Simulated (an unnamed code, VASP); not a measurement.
## Cross-check of TaSe2 between VASP and the unnamed code

One calculation is typed for both programs; each brings its own data sets and cutoff. How far apart do they land? The cell comes out of the VASP series on this material, whose earlier steps may have relaxed, scaled or displaced it; both programs get it as it stands.

Main program and level: unnamed code; plane waves, with VASP 6.6.1 beside it; relaxation of cell and atoms at PBEsol with D3(BJ).

## Step 1: The starting structure

It takes space group P-3m1 (No. 164, trigonal). Conventional cell: a = 3.379 Å, b = 3.379 Å, c = 5.962 Å, α = 90.00°, β = 90.00°, γ = 120.00°. Nearest to Ta lie 6 Se at 2.57 Å. Se has 3 Ta at 2.57 Å nearest. Farther neighbours and most contacts between anions are not listed.

Coordinates:

```cif
data_structure
_symmetry_space_group_name_H-M 'P-3m1'
_symmetry_Int_Tables_number 164
_cell_length_a 3.3791
_cell_length_b 3.3791
_cell_length_c 5.9625
_cell_angle_alpha 90.000
_cell_angle_beta 90.000
_cell_angle_gamma 120.000
_cell_volume 58.96
loop_
_atom_site_label
_atom_site_type_symbol
_atom_site_symmetry_multiplicity
_atom_site_Wyckoff_symbol
_atom_site_fract_x
_atom_site_fract_y
_atom_site_fract_z
_atom_site_occupancy
Ta1 Ta 1 a 0.00000 0.00000 0.00000 1
Se1 Se 2 d 0.33333 0.66667 0.28075 1
```

## Step 2: VASP: relaxation of cell and atoms, PBEsol with D3(BJ)

The relaxed volume is the usual yardstick between codes: its relative difference is about their pressure difference at one cell divided by the bulk modulus.

Lines of VASP's logs that name or quote its potential files are left out.

Input file INCAR:

```
SYSTEM = TaSe2
PREC = Accurate
ENCUT = 450
EDIFF = 1E-06
NELM = 100
ISMEAR = 1
SIGMA = 0.15
LREAL = .FALSE.
ALGO = Normal
GGA = PS
IVDW = 12
NBANDS = 17
LASPH = .TRUE.
LORBIT = 11
LWAVE = .FALSE.
LCHARG = .FALSE.
KPAR = 4
IBRION = 2
NSW = 50
ISIF = 3
EDIFFG = -0.006
```

Input file POSCAR:

```
TaSe2
1.0
    3.3790831478      0.0000000000      0.0000000000
   -1.6895415739      2.9263718475      0.0000000000
    0.0000000000      0.0000000000      5.9624539136
Ta Se
1 2
Direct
    0.0000000000      0.0000000000      0.0000000000
    0.3333333333      0.6666666667      0.2807513440
    0.6666666667      0.3333333333      0.7192486560
```

Input file KPOINTS:

```
Automatic mesh
0
Gamma
12 12 6
0 0 0
```

Potentials, in the order of the species: Ta_pv and Se (PBE family, release 64).

Command:

```
$ mpirun -np 4 vasp_std
```

Numbers of over 12 decimals in the logs are rounded to 6 here.

Output:

```text
[banner, memory and clock lines left out]
running    4 mpi-ranks, on    1 nodes
 distrk:  each k-point on    1 cores,    4 groups
 distr:  one band on    1 cores,    1 groups

 POSCAR found type information on POSCAR TaSe
 POSCAR found :  2 types and       3 ions
|                                                                             |
|               ----> ADVICE to this user running VASP <----                  |
|                                                                             |
|     You enforced a specific xc type in the INCAR file but a different       |
|     [... a line on the potential file left out ...]
|     I HOPE YOU KNOW WHAT YOU ARE DOING!                                     |
|                                                                             |

 LDA part: xc-table for (Slater+PW92), standard interpolation
 POSCAR, INCAR and KPOINTS ok, starting setup
 FFT: planning ... GRIDC
 FFT: planning ... GRID_SOFT
 FFT: planning ... GRID
 WAVECAR not read
 entering main loop
       N       E                     dE             d eps       ncg     rms          rms(c)
DAV:   1     0.133484691755E+03    0.13348E+03   -0.10522E+04  3400   0.109E+03
DAV:   2    -0.182717173274E+02   -0.15176E+03   -0.14905E+03  4461   0.274E+02
DAV:   3    -0.235855134199E+02   -0.53138E+01   -0.52806E+01  4438   0.494E+01
DAV:   4    -0.236263607179E+02   -0.40847E-01   -0.40824E-01  4364   0.465E+00
DAV:   5    -0.236266563528E+02   -0.29563E-03   -0.29558E-03  4437   0.389E-01    0.165E+01
DAV:   6    -0.227945357850E+02    0.83212E+00   -0.43237E+00  3933   0.121E+01    0.770E+00
DAV:   7    -0.226685340477E+02    0.12600E+00   -0.10271E+00  3571   0.497E+00    0.376E+00
DAV:   8    -0.226335688956E+02    0.34965E-01   -0.19396E-01  4384   0.276E+00    0.495E-01
DAV:   9    -0.226319063824E+02    0.16625E-02   -0.68169E-03  4054   0.638E-01    0.145E-01
DAV:  10    -0.226318810096E+02    0.25373E-04   -0.12225E-03  4172   0.231E-01    0.539E-02
DAV:  11    -0.226318816750E+02   -0.66543E-06   -0.94456E-05  3879   0.601E-02    0.315E-02
DAV:  12    -0.226318879249E+02   -0.62499E-05   -0.13137E-05  3898   0.299E-02    0.607E-03
DAV:  13    -0.226318867738E+02    0.11511E-05   -0.38813E-06  3504   0.141E-02    0.129E-03
DAV:  14    -0.226318867032E+02    0.70689E-07   -0.30223E-07  1896   0.358E-03
   1 F= -.24051564E+02 E0= -.24051461E+02  d E =-.240516E+02
 curvature:   0.00 expect dE= 0.000E+00 dE for cont linesearch  0.000E+00
 trial: gam= 0.00000 g(F)=  0.622E-07 g(S)=  0.126E-05 ort = 0.000E+00 (trialstep = 0.100E+01)
 search vector abs. value=  0.133E-05
 reached required accuracy - stopping structural energy minimisation
```

OUTCAR, selected parts (step 2):

```text
ion  position               nearest neighbor table
   1  0.000  0.000  0.000-   2 2.57   3 2.57   3 2.57   2 2.57   3 2.57   2 2.57
   2  0.333  0.667  0.281-   1 2.57   1 2.57   1 2.57
   3  0.667  0.333  0.719-   1 2.57   1 2.57   1 2.57

  LATTYP: Found a hexagonal cell.
 ALAT       =     3.3790831478
 C/A-ratio  =     1.7645182592

 Subroutine GETGRP returns: Found 12 space group operations
 (whereof 12 operations were pure point group operations)

The static configuration has the point symmetry D_3d.

 Found    100 irreducible k-points:

   k-points           NKPTS =    100   k-points in BZ     NKDIM =    100   number of bands    NBANDS=     17

   dimension x,y,z NGX =    24 NGY =   24 NGZ =   42
   dimension x,y,z NGXF=    48 NGYF=   48 NGZF=   84

   ENCUT  =  450.0 eV  33.07 Ry    5.75 a.u.   5.84  5.84 10.31*2*pi/ulx,y,z

   NELECT =      23.0000    total number of electrons

 k-points in reciprocal lattice and weights: Automatic mesh
   0.00000000  0.00000000  0.00000000       0.001
   0.08333333  0.00000000  0.00000000       0.007
   0.16666667  0.00000000  0.00000000       0.007
   0.25000000  0.00000000  0.00000000       0.007
   0.33333333  0.00000000  0.00000000       0.007
   0.41666667  0.00000000  0.00000000       0.007
   0.50000000  0.00000000  0.00000000       0.003
   0.08333333  0.08333333  0.00000000       0.007
   0.16666667  0.08333333  0.00000000       0.014
[...]
0.33333333  0.25000000  0.50000000       0.014
   0.33333333  0.33333333  0.50000000       0.002

 average (electrostatic) potential at core
       1 -37.4561       2 -52.7919       3 -52.7919

 E-fermi :   5.6602

 k-point     1 :       0.0000    0.0000    0.0000
  band No.  band energies     occupation
    ...
      6      -1.7006      2.00000
      7       2.6580      2.00000
      8       2.6580      2.00000
      9       5.1641      2.00003
     10       5.2537      2.00086
     11       5.9951     -0.00704
     12       5.9951     -0.00704
     13       6.0009     -0.00606
     14       6.0009     -0.00606
     15       9.3392      0.00000
    ...

 k-point     2 :       0.0833    0.0000    0.0000
  band No.  band energies     occupation
    ...
      8       2.7061      2.00000
      9       4.7339      2.00000
     10       5.1852      2.00007
     11       5.2835      2.00220
     12       5.3348      2.00891
     13       6.3689     -0.00000
     14       6.6341     -0.00000
     15       9.1922      0.00000
     16       9.3918      0.00000
     17      11.3510      0.00000

 k-point     3 :       0.1667    0.0000    0.0000
  band No.  band energies     occupation
    ...
      8       2.8077      2.00000
      9       3.2231      2.00000
     10       4.6448      2.00000
     11       4.8022      2.00000
     12       5.2024      2.00014
     13       6.4895     -0.00000
     14       7.0561     -0.00000
     15       9.4564      0.00000
     16       9.6332      0.00000
     17      12.4573      0.00000

 Edisp (eV)   -1.41968

  Total      -0.00089    -0.00089    -0.00878     0.00000     0.00000    -0.00000
  in kB      -0.02424    -0.02424    -0.23853     0.00000     0.00000    -0.00000
  external pressure =       -0.10 kB  Pullay stress =        0.00 kB

  energy-cutoff  :      450.00
  volume of cell :       58.96
      direct lattice vectors                 reciprocal lattice vectors
     3.379083148  0.000000000  0.000000000     0.295938264  0.170860036  0.000000000
    -1.689541574  2.926371848  0.000000000     0.000000000  0.341720073  0.000000000
     0.000000000  0.000000000  5.962453914     0.000000000  0.000000000  0.167716181

 POSITION                                       TOTAL-FORCE (eV/Angst)
 -----------------------------------------------------------------------------------
      0.00000      0.00000      0.00000         0.000000      0.000000      0.000000
     -0.00000      1.95091      1.67397        -0.000000     -0.000000      0.000803
      1.68954      0.97546      4.28849         0.000000      0.000000     -0.000803
 -----------------------------------------------------------------------------------
    total drift:                                0.000000      0.000000      0.000000

  FREE ENERGIE OF THE ION-ELECTRON SYSTEM (eV)
  ---------------------------------------------------
  free  energy   TOTEN  =       -24.0515635870 eV

  energy  without entropy=      -24.0512560189  energy(sigma->0) =      -24.05146106

 reached required accuracy - stopping structural energy minimisation

 total charge
# of ion       s       p       d       tot
------------------------------------------
    1        0.297   6.193   2.356   8.847
    2        1.477   2.357   0.067   3.901
    3        1.477   2.357   0.067   3.901
--------------------------------------------------
tot          3.251  10.907   2.490  16.649

[... 3 further parts left out ...]
```

This run has no spin polarisation. Its electron count is odd, so without a moment it is a metal by construction.

## Step 3: unnamed code: relaxation of cell and atoms, PBEsol with D3(BJ)

The unnamed code runs on its default PAW (the set named soft_2) files.

The same cell, functional, mesh and smearing now go to the unnamed code, which takes its cutoff from its data sets.

Input file input.yaml:

```yaml
crystal:
  lattice:
    - [3.3790831478, 0.0, 0.0]
    - [-1.6895415739, 2.9263718475, 0.0]
    - [0.0, 0.0, 5.9624539136]
  atoms:
    - { symbol: Ta, position: [0.0, 0.0, 0.0] }
    - { symbol: Se, position: [0.3333333333, 0.6666666667, 0.280751344] }
    - { symbol: Se, position: [0.6666666667, 0.3333333333, 0.719248656] }
hamiltonian:
  xc: pbesol
  pseudopotentials: { kind: paw }
  dispersion: d3bj
kpoints:
  mp_grid: { grid: [12, 12, 6] }
scf:
  occupations: { method: methfessel_paxton, width: 0.15 }
relax:
  f_tol: 0.01
  max_steps: 60
  cell: { stress_tol: 0.05 }
output:
  forces: true
  stress: true
```

Command:

```
$ dft run input.yaml --threads 4 --pin off --max-ram 9216MiB --backend cpu --events-out ev --progress --plain --runs-dir out
```

Output:

```text
Engine: dft, aarch64-unknown-linux-gnu
Pseudopotentials: kind: paw
Pseudopotential: Ta, paw, valence charge 13, recommended cutoff 420 eV (normal), Ta.paw
Pseudopotential: Se, paw, valence charge 16, recommended cutoff 420 eV (normal), Se.paw
Functional definition: PBEsol
  exchange = pbesol_x
  correlation = pbesol_c
Crystal: 3 atoms, lattice volume = 58.959 Å³
Basis set: ecut = 420 eV, 1159 PW (Γ), exchange–correlation on 48×48×80 points (8 copies of the dense FFT grid, shifted against one another)
Bands: 27, of which v1, the nominal top of the filled ones, is band 23 counted from 1 (22 counted from 0)
Symmetry: 12 space group operations
Space group: P-3m1 (ITA 164), of the structure as read, at distance tolerance 3.9e-5 Å
k-points: 100 of 864
Non-local potential: Ta, projectors of the file, l = 0: 3, l = 1: 2, l = 2: 2, l = 3: 1
Non-local potential: Se, projectors of the file, l = 0: 2, l = 1: 2, l = 2: 3, l = 3: 1
PAW form: soft (Blöchl's): semilocal exchange-correlation on the pseudo side does not see the compensation charge
PAW frozen core: Ta, regenerated for the run's functional, and the local potential with it (the file was generated under x = pbe(κ = 0.804, μ = 0.219515), c = pbe(β = 0.066725))
PAW frozen core: Se, regenerated for the run's functional, and the local potential with it (the file was generated under x = pbe(κ = 0.804, μ = 0.219515), c = pbe(β = 0.066725))
PAW one-centre angular grid: Ta, 590 points (default); XC on 64 Gauss nodes
PAW one-centre angular grid: Se, 590 points (default); XC on 64 Gauss nodes
Initial density: superposition of atomic densities (neutral atoms: chi_scale 0, normalization atom), corrected by the library's trained network
Initial wavefunctions: pseudopotential atomic-orbital guess
Functional: x = pbesol(κ = 0.804, μ = 0.123457), c = pbesol(β = 0.046)
SCF iter   1: F=—  HF=-20658.733771 eV  |F-HF|=—  |Δ(HF+E_count)|=         —  Δρ=2.91e-3  dr2=5.74e-3  ethr=1.77e-3  ⟨swp⟩=5.0  Hψ=10816  notcnv=0
preconditioner: auto → Kerker (q_TF=auto, 2.608 Å⁻¹)  [metal: Δε(μ)=0.032 eV  Ē_g=8.664 eV  σ=0.150 eV  W_gap=0.18  n_scr=22 (ndim 8)  ℏωp=19.9 eV  f_vac=0.010  D(μ)=1.34/eV (n_scr^D=2)]
SCF iter   2: F=—  HF=-20658.733025 eV  |F-HF|=—  |Δ(HF+E_count)|=   7.45e-4  S|Δr|=    0.00e0  Δρ=1.77e-3  dr2=3.11e-3  ethr=1.28e-5  ⟨swp⟩=2.3  Hψ=5815  notcnv=0
SCF iter   3: F=—  HF=-20658.732792 eV  |F-HF|=—  |Δ(HF+E_count)|=   2.34e-4  S|Δr|=    0.00e0  Δρ=7.26e-4  dr2=7.43e-4  ethr=6.92e-6  ⟨swp⟩=1.0  Hψ=2696  notcnv=0
SCF iter   4: F=—  HF=-20658.732653 eV  |F-HF|=—  |Δ(HF+E_count)|=   1.38e-4  S|Δr|=    0.00e0  Δρ=2.20e-4  dr2=7.52e-5  ethr=1.65e-6  ⟨swp⟩=2.0  Hψ=3542  notcnv=0
SCF iter   5: F=—  HF=-20658.732657 eV  |F-HF|=—  |Δ(HF+E_count)|=   4.09e-6  S|Δr|=    0.00e0  Δρ=8.02e-5  dr2=5.21e-6  ethr=1.67e-7  ⟨swp⟩=2.0  Hψ=3319  notcnv=0
SCF iter   6: F=—  HF=-20658.732659 eV  |F-HF|=—  |Δ(HF+E_count)|=   2.05e-6  S|Δr|=    0.00e0  Δρ=2.17e-5  dr2=3.86e-7  ethr=1.16e-8  ⟨swp⟩=2.0  Hψ=3392  notcnv=0
SCF iter   7: F=-20658.732660 eV  HF=-20658.732660 eV  |F-HF|=4.65e-9  |Δ(HF+E_count)|=   1.86e-7  S|Δr|=    0.00e0  Δρ=5.32e-6  dr2=2.38e-8  ethr=2.22e-10  ⟨swp⟩=4.4  Hψ=9756  notcnv=0
SCF 1 converged in 7 iterations: F = -20658.732660 eV  dr2 = 2.38e-8
  greatest PAW one-centre occupation: 1.000 electrons in one spin orbital (limit 2), on the Se atom at site 2 (counted from 0), in its partial waves of l = 2
relax step   1: F+E_penalty+E_count = -20658.73265966 eV  Δ(F+E_penalty+E_count) = +0.000e0 eV  max|allowed force component| = 4.568e-2 eV/Å  Δτ_max = 0.0000 Å  P = -0.338 GPa  Ω = 58.959 Å³  (7 SCF iters, dr2 threshold 1.00e-7 eV, accepted)
[...]
relax step   2: F+E_penalty+E_count = -20658.73262225 eV  Δ(F+E_penalty+E_count) = +3.741e-5 eV  max|allowed force component| = 6.048e-2 eV/Å  Δτ_max = 0.0044 Å  P = +0.358 GPa  Ω = 58.797 Å³  energy of the carried Pulay correction = +3.417e-5 eV  (5 SCF iters, dr2 threshold 3.00e-7 eV, rejected (line search))
[...]
relax step   3: F+E_penalty+E_count = -20658.73284528 eV  Δ(F+E_penalty+E_count) = -1.856e-4 eV  max|allowed force component| = 4.256e-3 eV/Å  Δτ_max = 0.0013 Å  P = -0.044 GPa  Ω = 58.873 Å³  energy of the carried Pulay correction = +1.826e-5 eV  (9 SCF iters, accepted)
[...]
relax step   4: F+E_penalty+E_count = -20658.73285448 eV  Δ(F+E_penalty+E_count) = -9.208e-6 eV  max|allowed force component| = 1.894e-3 eV/Å  Δτ_max = 0.0004 Å  P = +0.010 GPa  Ω = 58.836 Å³  energy of the carried Pulay correction = +2.599e-5 eV  (6 SCF iters, dr2 threshold 6.38e-9 eV, accepted)
[...]
relax step   5: F+E_penalty+E_count = -20658.73283082 eV  Δ(F+E_penalty+E_count) = +2.366e-5 eV  max|allowed force component| = 1.899e-3 eV/Å  Δτ_max = 0.0000 Å  P = +0.009 GPa  Ω = 58.836 Å³  stress off target by 1.39e-2 GPa  SCF on the basis re-selected at this cell (its energy is not comparable with the rows above)  (5 SCF iters)
basis re-selected at this cell: Δ(F+E_penalty+E_count) = +2.366e-5 eV, ΔP = -0.000 GPa vs the last step (what re-selecting the basis moved, of the pressure what is left beyond the Pulay correction that the steps carried, after the strain that the cell walked since its last selection, with what the two solves' SCF thresholds leave and, on support functions, any second-order correction that the steps lacked; it is no m [...]
SCF converged after 5 iterations
Stability not checked: this state was not tested for a lower state beside it, because cold or Methfessel-Paxton smearing, or corrected tetrahedra, fill the levels in a way that the test cannot read (fill_not_monotonic; see scf.lower_state_search)
Free energy (F): -20658.732831 eV
Harris-Foulkes:  -20658.732831 eV  (|F-HF|=7.28e-12)
Internal energy: -20658.732538 eV  (E = F + TS)
E sigma→0 (E₀):  -20658.732758 eV
Entropy (-TS):   -0.000293 eV (-0.098 meV/atom)
Fermi energy:    13.599610 eV
--- Per-component energies (eV) ---
  E_band       = -793.941787
  E_kinetic    = 607.012795
  E_local      = -5013.041699  (includes V_loc(G=0)·N_el)
  E_nonlocal   = -1167.806365
  E_hartree    = 2431.366715
  E_xc         = -425.897675
  E_vxc        = -402.962762  (∫ρ·V_xc dr)
  E_paw        = -12008.373704  (= ΣΔE_a)
  E_vpaw       = 320.123943  (= ΣTr[D̂ρ^β])
  E_aug_tail   = -0.001033  (compensation charges beyond the density's cutoff)
  E_ewald      = -5082.798979
  E_disp       = -1.423140  (pairwise vdW)
  E_core_change = 2.230547  (= ΣΔE_core)
  E_smearing   = -0.000293  (= −TS)
  E_closure    = -0.000000  (closes the sum)
  Σ components = -20658.732831   (vs F -20658.732831, Δ=0.00e0)
--- Forces (eV/Å), atoms counted from 1 ---
  atom   1  Ta     0.00000000     0.00000000     0.00000000
  atom   2  Se    -0.00000000    -0.00000000    -0.00189923
  atom   3  Se    -0.00000000     0.00000000     0.00189923
  max |Σ_I F_I| component: 4.63e-18 eV/Å
--- Stress (GPa, compression-positive) ---
        0.013944       0.000000      -0.000000
        0.000000       0.013944      -0.000000
       -0.000000      -0.000000       0.000437
  P = ⅓ Tr σ = 0.0094 GPa (0.094 kbar)
--- Relaxed structure (4 steps of the walk, 3 accepted, 1 SCFs on fresh bases) ---
  F+E_penalty+E_count = -20658.73283082 eV   max|allowed force component| = 1.899e-3 eV/Å   (the final SCF, on the basis selected at the relaxed cell)
  cell:  # Å, volume = 58.8360 Å³
    - [3.376853, 0.0, 0]
    - [-1.688427, 2.924441, 0]
    - [0, 0, 5.957827]
  atoms:
    - { symbol: Ta, position: [0, 0, 0] }
    - { symbol: Se, position: [0.333333, 0.666667, 0.280610] }
    - { symbol: Se, position: [0.666667, 0.333333, 0.719390] }
```

Run time: 9.4 s. Hardware: 4 threads of Arm Neoverse V1, shared host; peak memory 0.46 GiB.

## Step 4: Comparison

Known differences besides the PAW data sets themselves: both relaxations stop at a tolerance, which leaves soft axes loose, and VASP keeps its plane-wave basis; the data sets hold 45 valence electrons in the unnamed code (default PAW (the set named soft_2) files) and 23 in VASP; the cutoff is 420 eV in the unnamed code and 450 eV in VASP; the unnamed code makes its cores anew for this functional, VASP keeps those of its PBE data sets; the unnamed code adds a Pulay correction to the stress that steers its cell, VASP none. Total energies have different zeros and are not compared.

Both answers:

```tsv
quantity	unnamed code	VASP	difference
volume (Å³)	58.84	58.96	-0.21 %
edge a after relaxation, in the typed setting (Å)	3.377	3.379	-0.07 %
edge c after relaxation, in the typed setting (Å)	5.958	5.963	-0.08 %
```

The walks stopped with 0.01 GPa left in the unnamed code and -0.01 GPa in VASP; each walk ends within a tolerance, so the volume difference is uncertain by about these residues over the bulk modulus, most in soft cells.

## Step 5: Outcome

| Quantity | Value |
| --- | --- |
| difference in volume (relaxation of cell and atoms, PBEsol with D3(BJ)) | -0.21 % |

The difference in volume is -0.21 % (relaxation of cell and atoms, PBEsol with D3(BJ)), within the 1.2 % picked in this series as the mark of a large difference, as far as the stopping tolerances let one tell. Differences of this kind measure data sets and numerical settings, not the functional's error against experiment.

[Lines on the potential files, build, host, timing and source positions are cut from VASP's logs without a mark.]

[Logs are printed without paths, hosts, clocks, repeated set-up lines and the standing remarks that a program may print on its own settings, such as how far it seeks lower states.]

[Hosts, paths, dates, database ids (printed as entryN), source tags and the programs' standing remarks are cut or masked in the printed files.]
